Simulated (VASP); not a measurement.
# BaTe (Fm-3m) in VASP: further runs

The runs below take BaTe through single point, with PBE.

Program: VASP 6.6.1. These are calculated values, not measurements. Logs are shortened: lines on timing, memory, paths and dates and some standing lists are left out, and cuts for length are marked.

## Step 1: The cell of the first run

The structure is cubic, space group Fm-3m (No. 225). Conventional cell: a = 6.920 Å, b = 6.920 Å, c = 6.920 Å, α = 90.00°, β = 90.00°, γ = 90.00°. Within 4.5 Å of Ba (site symmetry m-3m) lie 6 Te at 3.46 Å. Te (site symmetry m-3m) has 6 Ba at 3.46 Å within 4.5 Å.

## Step 2: Single point, PBE

The input, INCAR:

```
PREC = Accurate
ENCUT = 520
EDIFF = 1E-6
ISMEAR = 0
SIGMA = 0.01
LREAL = F
LASPH = T
NELM = 60
ALGO = Normal
ISIF = 2
LWAVE = F
LCHARG = F
GGA = PE
NBANDS = 15
```

The input, KPOINTS:

```
Automatic mesh
0
Gamma
  8 8 8
```

The input, POSCAR:

```
BaTe
1.0
    0.0000000000      3.4601488565      3.4601488565
    3.4601488565      0.0000000000      3.4601488565
    3.4601488565      3.4601488565      0.0000000000
Ba Te
1 1
Direct
    0.0000000000      0.0000000000      0.0000000000
    0.5000000000      0.5000000000      0.5000000000
```

Potentials or basis: VASP PAW PBE potentials, release 64 (Ba_sv, Te).

Command:

```bash
cat potpaw_PBE.64/Ba_sv/POTCAR potpaw_PBE.64/Te/POTCAR > POTCAR
mpirun -np 1 vasp_std > vasp.out
```

OUTCAR:

```text
PREC = Accurate
   ENCUT = 520
   EDIFF = 1E-6
   ISMEAR = 0
   LREAL = F
   LASPH = T
   NELM = 60
   ISIF = 2
   GGA = PE

 ion  position               nearest neighbor table
   1  0.000  0.000  0.000-   2 3.46   2 3.46   2 3.46   2 3.46   2 3.46   2 3.46
   2  0.500  0.500  0.500-   1 3.46   1 3.46   1 3.46   1 3.46   1 3.46   1 3.46

  LATTYP: Found a face centered cubic cell.
 ALAT       =     6.9202977130

  Lattice vectors:

 A1 = (   0.0000000000,   3.4601488565,   3.4601488565)
 A2 = (   3.4601488565,   0.0000000000,   3.4601488565)
 A3 = (   3.4601488565,   3.4601488565,   0.0000000000)

Analysis of symmetry for initial positions (statically):
=====================================================================
 Subroutine PRICEL returns:
 Original cell was already a primitive cell.

 Routine SETGRP: Setting up the symmetry group for a
 face centered cubic supercell.

 Subroutine GETGRP returns: Found 48 space group operations
[... 9 lines left out ...]

 Routine SETGRP: Setting up the symmetry group for a
 face centered cubic supercell.

 Subroutine GETGRP returns: Found 48 space group operations
[... 11 lines left out ...]
                                     Primitive cell

  volume of cell :      82.8542

  direct lattice vectors                    reciprocal lattice vectors
     0.000000000  3.460148857  3.460148857    -0.144502454  0.144502454  0.144502454
     3.460148857  0.000000000  3.460148857     0.144502454 -0.144502454  0.144502454
     3.460148857  3.460148857  0.000000000     0.144502454  0.144502454 -0.144502454

  length of vectors
     4.893389441  4.893389441  4.893389441     0.250285592  0.250285592  0.250285592

  position of ions in fractional coordinates (direct lattice)
[... 8 lines left out ...]
----------------------------------------------------------------------------------------

 KPOINTS: Automatic mesh

Automatic generation of k-mesh.
 Grid dimensions read from file:
 generate k-points for:    8    8    8

 Generating k-lattice:

  Cartesian coordinates                     Fractional coordinates (reciprocal lattice)
    -0.018062807  0.018062807  0.018062807     0.125000000  0.000000000  0.000000000
     0.018062807 -0.018062807  0.018062807     0.000000000  0.125000000  0.000000000
     0.018062807  0.018062807 -0.018062807     0.000000000  0.000000000  0.125000000

  Length of vectors
     0.031285699  0.031285699  0.031285699

  Shift w.r.t. Gamma in fractional coordinates (k-lattice)
     0.000000000  0.000000000  0.000000000

 Subroutine IBZKPT returns following result:
 ===========================================

 Found     29 irreducible k-points:

 Following reciprocal coordinates:
            Coordinates               Weight
  0.000000  0.000000  0.000000      1.000000
  0.125000  0.000000  0.000000      8.000000
  0.250000  0.000000  0.000000      8.000000
  0.375000  0.000000  0.000000      8.000000
  0.500000  0.000000  0.000000      4.000000
  0.125000  0.125000  0.000000      6.000000
[... 16 lines left out ...]
  0.500000  0.250000  0.125000     48.000000
 -0.375000  0.250000  0.125000     24.000000
 [... further k-points ...]
   k-points           NKPTS =     29   k-points in BZ     NKDIM =     29   number of bands    NBANDS=     15
   number of dos      NEDOS =    301   number of ions     NIONS =      2
   total plane-waves  NPLWV =  46656
   dimension x,y,z NGX =    36 NGY =   36 NGZ =   36
   dimension x,y,z NGXF=    72 NGYF=   72 NGZF=   72
   ions per type =               1   1
   NGX,Y,Z   is equivalent  to a cutoff of  12.23, 12.23, 12.23 a.u.
   NGXF,Y,Z  is equivalent  to a cutoff of  24.46, 24.46, 24.46 a.u.
 SYSTEM =  unknown system
   PREC   = accura    normal or accurate (medium, high low for compatibility)
   ISTART =      0    job   : 0-new  1-cont  2-samecut
   ICHARG =      2    charge: 1-file 2-atom 10-const
   ISPIN  =      1    spin polarized calculation?
   LNONCOLLINEAR =      F non collinear calculations
   LSORBIT =      F    spin-orbit coupling
   LASPH  =      T    aspherical Exc in radial PAW
   ENCUT  =  520.0 eV  38.22 Ry    6.18 a.u.   9.10  9.10  9.10*2*pi/ulx,y,z
   NELM   =     60;   NELMIN=  2; NELMDL= -5     # of ELM steps
   EDIFF  = 0.1E-05   stopping-criterion for ELM
   LREAL  =      F    real-space projection
   EDIFFG = 0.1E-04   stopping-criterion for IOM
   NSW    =      0    number of steps for IOM
   IBRION =     -1    ionic relax: 0-MD 1-quasi-New 2-CG
   NFREE  =      0    steps in history (QN), initial steepest desc. (CG)
   ISIF   =      2    stress and relaxation
   ISYM   =      2    0-nonsym 1-usesym 2-fastsym
   POTIM  = 0.5000    time-step for ionic-motion
   TEBEG  =    0.0;   TEEND  =   0.0 temperature during run
   PSTRESS=    0.0 pullay stress
   NELECT =      16.0000    total number of electrons
   NUPDOWN=      -1.0000    fix difference up-down
   EMIN   =  10.00;   EMAX   =-10.00  energy-range for DOS
   EFERMI =   0.00;   METHOD = LEGACY
   ISMEAR =     0;   SIGMA  =   0.01  broadening in eV -4-tet -1-fermi 0-gaus
   EFERMI_NEDOS =   21; number of points for ismear=-14 and -15
   IALGO  =     38    algorithm
   IMIX   =      4    mixing-type and parameters
     AMIX     =   0.40;   BMIX     =  1.00
     AMIX_MAG =   1.60;   BMIX_MAG =  1.00
  volume/ion in A,a.u.               =      41.43       279.56
  Fermi-wavevector in a.u.,A,eV,Ry     =   0.946259  1.788170 12.182741  0.895406
  Thomas-Fermi vector in A             =   2.074240
   LORBIT       =      0    0 simple, 1 ext, 2 COOP (PROOUT), +10 PAW based schemes
   GGA     = PE    functional components
   LHFCALC =     F    Hartree Fock is set to
   AEXX    =    0.0000 exact exchange contribution
   IVDW    =     0    specifies the selected vdW correction
   LEPSILON=     F    determine dielectric tensor
   LRPA    =     F    only Hartree local field effects (RPA)
 non-spin polarized calculation
 Gauss-broadening in eV      SIGMA  =   0.01
  energy-cutoff  :      520.00
  volume of cell :       82.85
 maximum number of plane-waves:      2252
   NGX = 19   NGY = 19   NGZ = 19

 number of electron      16.0000000 magnetization

 Free energy of the ion-electron system (eV)
  ---------------------------------------------------
  ext. energy  EPLUGINS =         0.00000000
  ---------------------------------------------------
  free energy    TOTEN  =        -8.58578563 eV

  energy without entropy =       -8.58578563  energy(sigma->0) =       -8.58578563

 E-fermi :   2.5806     XC(G=0):  -8.3848

 val. band max:        2.4987162356   @ k =   0.0000   0.0000   0.0000
 cond. band min:       3.9387089765   @ k =   0.5000   0.5000   0.0000
 fundamental gap:      1.4399927408
 Fermi energy:         2.5805653199

 k-point     1 :       0.0000    0.0000    0.0000
  band No.  band energies     occupation
      1     -24.4337      2.00000
      2      -9.5950      2.00000
      3      -9.5950      2.00000
      4      -9.5950      2.00000
      5      -7.1217      2.00000
      6       2.4987      2.00000
      7       2.4987      2.00000
      8       2.4987      2.00000
      9       5.4010      0.00000
     10       5.4010      0.00000
     11       5.4010      0.00000
     12       5.5456      0.00000
     13       6.0548      0.00000
     14       6.0548      0.00000
     15       9.4856      0.00000

 k-point     2 :       0.1250    0.0000    0.0000
  band No.  band energies     occupation
      1     -24.4314      2.00000
      2      -9.6829      2.00000
      3      -9.5969      2.00000
      4      -9.5969      2.00000
      5      -6.9885      2.00000
      6       1.9629      2.00000
      7       2.2446      2.00000
      8       2.2446      2.00000
      9       5.4358      0.00000
     10       5.6049      0.00000
     11       5.6049      0.00000
     12       6.2252      0.00000
     13       6.5277      0.00000
     14       6.5277      0.00000
     15       9.9990      0.00000

 k-point     3 :       0.2500    0.0000    0.0000
  band No.  band energies     occupation
      1     -24.4257      2.00000
      2      -9.8684      2.00000
      3      -9.6013      2.00000
      4      -9.6013      2.00000
      5      -6.6870      2.00000
      6       1.0759      2.00000
      7       1.7796      2.00000
      8       1.7796      2.00000
      9       5.6195      0.00000
     10       6.1454      0.00000
     11       6.1454      0.00000
     12       7.4978      0.00000
     13       7.6721      0.00000
     14       7.6721      0.00000
     15      10.9016      0.00000

 k-point     4 :       0.3750    0.0000    0.0000
  band No.  band energies     occupation
      1     -24.4200      2.00000
      2     -10.0278      2.00000
      3      -9.6057      2.00000
      4      -9.6057      2.00000
      5      -6.4008      2.00000
      6       0.4086      2.00000
      7       1.4247      2.00000
      8       1.4247      2.00000
      9       6.1227      0.00000
     10       6.9220      0.00000
     11       6.9220      0.00000
     12       7.9513      0.00000
     13       9.0184      0.00000
     14       9.0184      0.00000
     15      10.6826      0.00000

 k-point     5 :       0.5000    0.0000    0.0000
  band No.  band energies     occupation
      1     -24.4177      2.00000
      2     -10.0881      2.00000
      3      -9.6075      2.00000
      4      -9.6075      2.00000
      5      -6.2841      2.00000
      6       0.1640      2.00000
      7       1.2971      2.00000
      8       1.2971      2.00000
      9       6.7372      0.00000
     10       7.3356      0.00000
     11       7.4583      0.00000
     12       7.4583      0.00000
     13       9.5360      0.00000
     14       9.5360      0.00000
     15      10.1870      0.00000

 k-point     6 :       0.1250    0.1250    0.0000
  band No.  band energies     occupation
      1     -24.4306      2.00000
      2      -9.6815      2.00000
      3      -9.6090      2.00000
      4      -9.6090      2.00000
      5      -6.9633      2.00000
      6       1.6510      2.00000
      7       2.3616      2.00000
      8       2.3616      2.00000
      9       5.0812      0.00000
     10       5.8817      0.00000
     11       5.9225      0.00000
     12       5.9225      0.00000
     13       6.1653      0.00000
     14       7.3963      0.00000
     15      10.1478      0.00000

 k-point     7 :       0.2500    0.1250    0.0000
  band No.  band energies     occupation
      1     -24.4260      2.00000
      2      -9.8098      2.00000
      3      -9.6208      2.00000
      4      -9.6124      2.00000
      5      -6.7650      2.00000
      6       1.0958      2.00000
      7       1.9783      2.00000
      8       2.0797      2.00000
      9       5.0635      0.00000
     10       6.2274      0.00000
     11       6.3955      0.00000
[... 226 lines left out ...]
      4      -9.6601      2.00000
      5      -6.6758      2.00000
      6       1.1804      2.00000
      7       1.4192      2.00000
      8       1.6873      2.00000
      9       5.0405      0.00000
     10       7.5816      0.00000
     11       7.7487      0.00000
     12       7.8130      0.00000
     13       8.2136      0.00000
     14       8.7003      0.00000
     15      10.5384      0.00000

 k-point    21 :       0.5000    0.5000    0.0000
  band No.  band energies     occupation
      1     -24.4124      2.00000
      2      -9.8361      2.00000
      3      -9.6914      2.00000
      4      -9.6914      2.00000
      5      -6.9046      2.00000
      6       1.3548      2.00000
      7       2.1157      2.00000
      8       2.1157      2.00000
      9       3.9387      0.00000
     10       6.9835      0.00000
     11       7.2981      0.00000
     12       8.2502      0.00000
     13       8.3566      0.00000
     14       8.3566      0.00000
     15      10.4732      0.00000

 k-point    22 :       0.3750    0.2500    0.1250
  band No.  band energies     occupation
      1     -24.4215      2.00000
      2      -9.8811      2.00000
      3      -9.6607      2.00000
      4      -9.6147      2.00000
      5      -6.6397      2.00000
      6       0.7989      2.00000
      7       1.6778      2.00000
      8       1.9699      2.00000
      9       5.1105      0.00000
     10       6.5400      0.00000
     11       6.8948      0.00000
     12       7.1496      0.00000
     13       7.7861      0.00000
     14       9.4722      0.00000
     15      10.8309      0.00000

 k-point    23 :       0.5000    0.2500    0.1250
  band No.  band energies     occupation
      1     -24.4169      2.00000
      2      -9.9514      2.00000
      3      -9.6842      2.00000
      4      -9.6284      2.00000
      5      -6.5215      2.00000
      6       0.6464      2.00000
      7       1.4232      2.00000
      8       1.6696      2.00000
      9       5.5666      0.00000
     10       7.0975      0.00000
     11       7.4232      0.00000
     12       7.5966      0.00000
     13       8.2531      0.00000
     14       9.9477      0.00000
     15      10.2016      0.00000

 k-point    24 :      -0.3750    0.2500    0.1250
  band No.  band energies     occupation
      1     -24.4150      2.00000
      2      -9.9805      2.00000
      3      -9.6871      2.00000
      4      -9.6396      2.00000
      5      -6.4744      2.00000
      6       0.6023      2.00000
      7       1.4205      2.00000
      8       1.4383      2.00000
      9       6.2109      0.00000
     10       6.4924      0.00000
     11       7.7957      0.00000
     12       8.0992      0.00000
     13       8.6091      0.00000
     14       9.4552      0.00000
     15      10.6995      0.00000

 [... further k-points ...]
[... 5 lines left out ...]
  --------------------------------------------------------------------------------------
  -------------------------------------------------------------------------------------
  Total        1.2404358      1.2404358      1.2404358     -0.0000000     -0.0000000     -0.0000000
  in kB       23.9867008     23.9867008     23.9867008     -0.0000000     -0.0000000     -0.0000000
  external PRESSURE =      23.9867008 kB  Pullay stress =       0.0000000 kB

 VOLUME and BASIS-vectors are now :
 -----------------------------------------------------------------------------
  energy-cutoff  :      520.00
  volume of cell :       82.85
      direct lattice vectors                 reciprocal lattice vectors
     0.000000000  3.460148857  3.460148857    -0.144502454  0.144502454  0.144502454
     3.460148857  0.000000000  3.460148857     0.144502454 -0.144502454  0.144502454
     3.460148857  3.460148857  0.000000000     0.144502454  0.144502454 -0.144502454

 POSITION                                       TOTAL-FORCE (eV/Angst)
 -----------------------------------------------------------------------------------
      0.00000      0.00000      0.00000         0.000000      0.000000      0.000000
      3.46015      3.46015      3.46015        -0.000000     -0.000000     -0.000000
 -----------------------------------------------------------------------------------
    total drift:                                0.000000      0.000000      0.000000

  FREE ENERGIE OF THE ION-ELECTRON SYSTEM (eV)
  ---------------------------------------------------
  free  energy   TOTEN  =        -8.5857856321 eV

  energy  without entropy=       -8.5857856321  energy(sigma->0) =       -8.58578563
```

It took 17 s on 1 thread of Intel Xeon 6975P-C (Granite Rapids), shared host; peak memory 0.22 GiB.

Results:

```
Free energy            : -8.5858 eV
Pressure               : 2.4 GPa
Band gap on the k mesh : 1.44 eV (least direct gap 1.82 eV)
```

Levels at points of the mesh, in eV from the valence-band top:
| k point | band 6 | band 7 | band 8 | band 9 | band 10 | band 11 |
| --- | --- | --- | --- | --- | --- | --- |
| (0.00, 0.00, 0.00) | 0.00 | 0.00 | 0.00 | 2.90 | 2.90 | 2.90 |
| (0.50, 0.00, 0.00) | -2.33 | -1.20 | -1.20 | 4.24 | 4.84 | 4.96 |
| (0.50, 0.50, 0.00) | -1.14 | -0.38 | -0.38 | 1.44 | 4.48 | 4.80 |

Caveat: spin-orbit coupling is left out, which moves the levels of the heavy elements. A k mesh can miss the band edges.

[end of part 1 of 2]
